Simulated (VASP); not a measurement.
# ReB2 (P6_3/mmc) in VASP: a series of runs

The runs below take ReB2 through single point, relaxation of cell and atoms, with PBEsol.

Everything below comes from runs of VASP 6.6.1. Logs are shortened: lines on timing, memory, paths and dates and some standing lists are left out, and cuts for length are marked.

### 1 The cell of the first run

It takes space group P6_3/mmc (No. 194, hexagonal). The conventional cell has a = 2.540 Å, b = 2.540 Å, c = 6.838 Å, α = 90.00°, β = 90.00°, γ = 120.00°. Re (site symmetry -6m2) has 8 B at 2.02 to 2.03 Å and 6 Re at 2.54 Å within 2.7 Å. Within 2.1 Å of B (site symmetry 3m) lie 3 B at 1.60 Å and 4 Re at 2.02 to 2.03 Å.

### 2 Single point, PBEsol

Contents of INCAR:

```
SYSTEM = ReB2
PREC = Accurate
ENCUT = 520
EDIFF = 1E-6
ISMEAR = 0
SIGMA = 0.3
LREAL = .FALSE.
LASPH = .TRUE.
NELM = 100
ALGO = Normal
ISIF = 2
LWAVE = .FALSE.
LCHARG = .TRUE.
GGA = PS
LELF = .TRUE.
LVHAR = .TRUE.
NBANDS = 22
```

Contents of KPOINTS:

```
Automatic mesh
0
G
  18 18 6
  0 0 0
```

Contents of POSCAR:

```
ReB2
1.0
    2.5402239147      0.0000000000      0.0000000000
   -1.2701119574      2.1998984414      0.0000000000
    0.0000000000      0.0000000000      6.8378096848
Re B
2 4
Direct
    0.3333333333      0.6666666667      0.2500000000
    0.6666666667      0.3333333333      0.7500000000
    0.3333333333      0.6666666667      0.5461478181
    0.6666666667      0.3333333333      0.0461478181
    0.3333333333      0.6666666667      0.9538521819
    0.6666666667      0.3333333333      0.4538521819
```

Potentials or basis: VASP PAW PBE potentials, release 64 (Re, B).

Started as:

```
$ cat potpaw_PBE.64/Re/POTCAR potpaw_PBE.64/B/POTCAR > POTCAR
$ mpirun -np 1 vasp_std > vasp.out
```

OUTCAR:

```text
SYSTEM = ReB2
   PREC = Accurate
   ENCUT = 520
   EDIFF = 1E-6
   ISMEAR = 0
   LREAL = .FALSE.
   LASPH = .TRUE.
   NELM = 100
   ISIF = 2
   GGA = PS

 ion  position               nearest neighbor table
   1  0.333  0.667  0.250-   4 2.02   6 2.02   4 2.02   6 2.02   4 2.02   6 2.02   5 2.03   3 2.03

   2  0.667  0.333  0.750-   3 2.02   5 2.02   3 2.02   5 2.02   3 2.02   5 2.02   4 2.03   6 2.03

   3  0.333  0.667  0.546-   6 1.60   6 1.60   6 1.60   2 2.02   2 2.02   2 2.02   1 2.03
   4  0.667  0.333  0.046-   5 1.60   5 1.60   5 1.60   1 2.02   1 2.02   1 2.02   2 2.03
   5  0.333  0.667  0.954-   4 1.60   4 1.60   4 1.60   2 2.02   2 2.02   2 2.02   1 2.03
   6  0.667  0.333  0.454-   3 1.60   3 1.60   3 1.60   1 2.02   1 2.02   1 2.02   2 2.03

  LATTYP: Found a hexagonal cell.
 ALAT       =     2.5402239147
 C/A-ratio  =     2.6918137591

  Lattice vectors:

 A1 = (   2.5402239147,   0.0000000000,   0.0000000000)
 A2 = (  -1.2701119574,   2.1998984414,   0.0000000000)
 A3 = (   0.0000000000,   0.0000000000,   6.8378096848)

Analysis of symmetry for initial positions (statically):
=====================================================================
 Subroutine PRICEL returns:
 Original cell was already a primitive cell.

 Routine SETGRP: Setting up the symmetry group for a
 hexagonal supercell.

 Subroutine GETGRP returns: Found 24 space group operations
 (whereof 12 operations were pure point group operations)
 out of a pool of 24 trial point group operations.

The static configuration has the point symmetry D_3d.
 The point group associated with its full space group is D_6h.

Analysis of symmetry for dynamics (positions and initial velocities):
=====================================================================
 Subroutine PRICEL returns:
 Original cell was already a primitive cell.

 Routine SETGRP: Setting up the symmetry group for a
 hexagonal supercell.

 Subroutine GETGRP returns: Found 24 space group operations
 (whereof 12 operations were pure point group operations)
 out of a pool of 24 trial point group operations.

The dynamic configuration has the point symmetry D_3d.
 The point group associated with its full space group is D_6h.

 Subroutine INISYM returns: Found 24 space group operations
 (whereof 12 operations are pure point group operations),
 and found     1 'primitive' translations

----------------------------------------------------------------------------------------

                                     Primitive cell

  volume of cell :      38.2113

  direct lattice vectors                    reciprocal lattice vectors
     2.540223915  0.000000000  0.000000000     0.393666084  0.227283219  0.000000000
    -1.270111957  2.199898441  0.000000000     0.000000000  0.454566439  0.000000000
     0.000000000  0.000000000  6.837809685     0.000000000  0.000000000  0.146245661

  length of vectors
     2.540223915  2.540223915  6.837809685     0.454566439  0.454566439  0.146245661

  position of ions in fractional coordinates (direct lattice)
     0.333333333  0.666666667  0.250000000
     0.666666667  0.333333333  0.750000000
     0.333333333  0.666666667  0.546147818
     0.666666667  0.333333333  0.046147818
     0.333333333  0.666666667  0.953852182
     0.666666667  0.333333333  0.453852182

  ion indices of the primitive-cell ions
   primitive index   ion index
                 1           1
                 2           2
                 3           3
                 4           4
                 5           5
                 6           6

----------------------------------------------------------------------------------------

 KPOINTS: Automatic mesh

Automatic generation of k-mesh.
 Grid dimensions read from file:
 generate k-points for:   18   18    6

 Generating k-lattice:

  Cartesian coordinates                     Fractional coordinates (reciprocal lattice)
     0.021870338  0.012626846  0.000000000     0.055555556  0.000000000  0.000000000
     0.000000000  0.025253691  0.000000000     0.000000000  0.055555556  0.000000000
     0.000000000  0.000000000  0.024374277     0.000000000  0.000000000  0.166666667

  Length of vectors
     0.025253691  0.025253691  0.024374277

  Shift w.r.t. Gamma in fractional coordinates (k-lattice)
     0.000000000  0.000000000  0.000000000

 Subroutine IBZKPT returns following result:
 ===========================================

 Found    148 irreducible k-points:

 Following reciprocal coordinates:
            Coordinates               Weight
  0.000000  0.000000  0.000000      1.000000
  0.055556  0.000000  0.000000      6.000000
  0.111111  0.000000  0.000000      6.000000
  0.166667  0.000000  0.000000      6.000000
  0.222222  0.000000  0.000000      6.000000
  0.277778 -0.000000  0.000000      6.000000
[... 16 lines left out ...]
  0.333333  0.111111  0.000000     12.000000
  0.388889  0.111111  0.000000     12.000000
 [... further k-points ...]
   k-points           NKPTS =    148   k-points in BZ     NKDIM =    148   number of bands    NBANDS=     22
   number of dos      NEDOS =    301   number of ions     NIONS =      6
   total plane-waves  NPLWV =  21600
   dimension x,y,z NGX =    20 NGY =   20 NGZ =   54
   dimension x,y,z NGXF=    40 NGYF=   40 NGZF=  108
   ions per type =               2   4
   NGX,Y,Z   is equivalent  to a cutoff of  13.09, 13.09, 13.13 a.u.
   NGXF,Y,Z  is equivalent  to a cutoff of  26.18, 26.18, 26.26 a.u.
 SYSTEM =  ReB2
   PREC   = accura    normal or accurate (medium, high low for compatibility)
   ISTART =      0    job   : 0-new  1-cont  2-samecut
   ICHARG =      2    charge: 1-file 2-atom 10-const
   ISPIN  =      1    spin polarized calculation?
   LNONCOLLINEAR =      F non collinear calculations
   LSORBIT =      F    spin-orbit coupling
   LASPH  =      T    aspherical Exc in radial PAW
   ENCUT  =  520.0 eV  38.22 Ry    6.18 a.u.   4.72  4.72 12.71*2*pi/ulx,y,z
   NELM   =    100;   NELMIN=  2; NELMDL= -5     # of ELM steps
   EDIFF  = 0.1E-05   stopping-criterion for ELM
   LREAL  =      F    real-space projection
[... 7 lines left out ...]
   TEBEG  =    0.0;   TEEND  =   0.0 temperature during run
   PSTRESS=    0.0 pullay stress
   NELECT =      26.0000    total number of electrons
   NUPDOWN=      -1.0000    fix difference up-down
   EMIN   =  10.00;   EMAX   =-10.00  energy-range for DOS
   EFERMI =   0.00;   METHOD = LEGACY
   ISMEAR =     0;   SIGMA  =   0.30  broadening in eV -4-tet -1-fermi 0-gaus
   EFERMI_NEDOS =   21; number of points for ismear=-14 and -15
   IALGO  =     38    algorithm
   IMIX   =      4    mixing-type and parameters
     AMIX     =   0.40;   BMIX     =  1.00
     AMIX_MAG =   1.60;   BMIX_MAG =  1.00
  volume/ion in A,a.u.               =       6.37        42.98
  Fermi-wavevector in a.u.,A,eV,Ry     =   1.439910  2.721036 28.209521  2.073341
  Thomas-Fermi vector in A             =   2.558713
   LORBIT       =      0    0 simple, 1 ext, 2 COOP (PROOUT), +10 PAW based schemes
   GGA     = PS    functional components
   LHFCALC =     F    Hartree Fock is set to
   AEXX    =    0.0000 exact exchange contribution
   IVDW    =     0    specifies the selected vdW correction
   LEPSILON=     F    determine dielectric tensor
   LRPA    =     F    only Hartree local field effects (RPA)
 non-spin polarized calculation
 Gauss-broadening in eV      SIGMA  =   0.30
  energy-cutoff  :      520.00
  volume of cell :       38.21
 maximum number of plane-waves:      1058
 NGX is ok and might be reduce to    20
   NGX =  9   NGY =  9   NGZ = 25

 number of electron      26.0000000 magnetization

 Free energy of the ion-electron system (eV)
  ---------------------------------------------------
  ext. energy  EPLUGINS =         0.00000000
  ---------------------------------------------------
  free energy    TOTEN  =       -48.21945647 eV

  energy without entropy =      -48.18498458  energy(sigma->0) =      -48.20222052

 E-fermi :  12.7031     XC(G=0): -15.0343

 val. band max:       12.6971953807   @ k =   0.2778  -0.0000   0.3333
 cond. band min:      12.7307370973   @ k =   0.2222   0.1111   0.3333
 fundamental gap:      0.0335417166
 Fermi energy:        12.7030632690

 k-point     1 :       0.0000    0.0000    0.0000
  band No.  band energies     occupation
      1      -4.8886      2.00000
      2      -1.6280      2.00000
      3       0.0502      2.00000
      4       2.7578      2.00000
      5       6.6869      2.00000
      6       8.4563      2.00000
[... 14 lines left out ...]
     21      20.5433      0.00000
     22      20.5433      0.00000

 k-point     2 :       0.0556    0.0000    0.0000
  band No.  band energies     occupation
      1      -4.7990      2.00000
      2      -1.5962      2.00000
      3       0.2132      2.00000
      4       2.9101      2.00000
      5       6.7056      2.00000
      6       8.0874      2.00000
[... 14 lines left out ...]
     21      20.5505      0.00000
     22      20.8376      0.00000

 k-point     3 :       0.1111    0.0000    0.0000
  band No.  band energies     occupation
      1      -4.5369      2.00000
      2      -1.5020      2.00000
      3       0.6748      2.00000
      4       3.3374      2.00000
      5       6.7227      2.00000
      6       7.2612      2.00000
[... 14 lines left out ...]
     21      20.5303      0.00000
     22      21.6688      0.00000
[... 476 lines left out ...]
 k-point    23 :       0.3333    0.1111    0.0000
  band No.  band energies     occupation
      1      -1.0566      2.00000
      2      -0.2149      2.00000
      3       2.6425      2.00000
      4       2.8198      2.00000
      5       4.0281      2.00000
      6       4.9080      2.00000
[... 14 lines left out ...]
     21      23.1466      0.00000
     22      23.7142      0.00000

 k-point    24 :       0.3889    0.1111    0.0000
  band No.  band energies     occupation
      1      -0.1664      2.00000
      2       0.0539      2.00000
      3       1.8662      2.00000
      4       2.3204      2.00000
      5       3.8580      2.00000
      6       4.6132      2.00000
[... 14 lines left out ...]
     21      23.4243      0.00000
     22      24.0028      0.00000

 [... further k-points ...]

------------------------ aborting loop because EDIFF is reached ----------------------------------------

  FORCE on cell =-STRESS in cart. coord.  units (eV):
  Direction    XX          YY          ZZ          XY          YZ          ZX
  --------------------------------------------------------------------------------------
  -------------------------------------------------------------------------------------
  Total       60.0276190     60.0276190     61.8174327     -0.0000000      0.0000000      0.0000000
  in kB     2516.9237467   2516.9237466   2591.9696113     -0.0000001      0.0000000      0.0000000
  external PRESSURE =    2541.9390348 kB  Pullay stress =       0.0000000 kB

 VOLUME and BASIS-vectors are now :
 -----------------------------------------------------------------------------
  energy-cutoff  :      520.00
  volume of cell :       38.21
      direct lattice vectors                 reciprocal lattice vectors
     2.540223915  0.000000000  0.000000000     0.393666084  0.227283219  0.000000000
    -1.270111957  2.199898441  0.000000000     0.000000000  0.454566439  0.000000000
     0.000000000  0.000000000  6.837809685     0.000000000  0.000000000  0.146245661

 POSITION                                       TOTAL-FORCE (eV/Angst)
 -----------------------------------------------------------------------------------
     -0.00000      1.46660      1.70945         0.000000      0.000000      0.000000
      1.27011      0.73330      5.12836        -0.000000     -0.000000      0.000000
     -0.00000      1.46660      3.73445        -0.000000     -0.000000     -0.222477
      1.27011      0.73330      0.31555        -0.000000      0.000000     -0.222477
     -0.00000      1.46660      6.52226        -0.000000     -0.000000      0.222477
      1.27011      0.73330      3.10335         0.000000      0.000000      0.222477
 -----------------------------------------------------------------------------------
    total drift:                                0.000000     -0.000000      0.000000

  FREE ENERGIE OF THE ION-ELECTRON SYSTEM (eV)
  ---------------------------------------------------
  free  energy   TOTEN  =       -48.2194564663 eV

  energy  without entropy=      -48.1849845827  energy(sigma->0) =      -48.20222052
```

It took 62 s on 1 thread of Intel Xeon 6975P-C (Granite Rapids), shared host; peak memory 0.24 GiB.

What came out:

* Free energy: -48.2195 eV
* Pressure: 254.2 GPa
* Largest force: 0.222 eV/Å
* Band gap on the k mesh: zero (bands 13 and 14 overlap by 4.26 eV)

Forces in eV/Å, atoms in the order of the input:
```
Re   0.000  0.000  0.000
Re   0.000  0.000  0.000
B    0.000  0.000 -0.222
B    0.000  0.000 -0.222
B    0.000  0.000  0.222
B    0.000  0.000  0.222
```

Caveat: the stress differs along the axes, from 252 to 259 GPa; so wide a smearing shifts energies and pressures; the PAW data sets were made with another functional, which shifts forces and pressure a little; spin-orbit coupling is left out, which moves the levels of the heavy elements.

[end of part 1 of 2]

The gap in the log of VASP goes by the Fermi energy; the results here count the filled bands.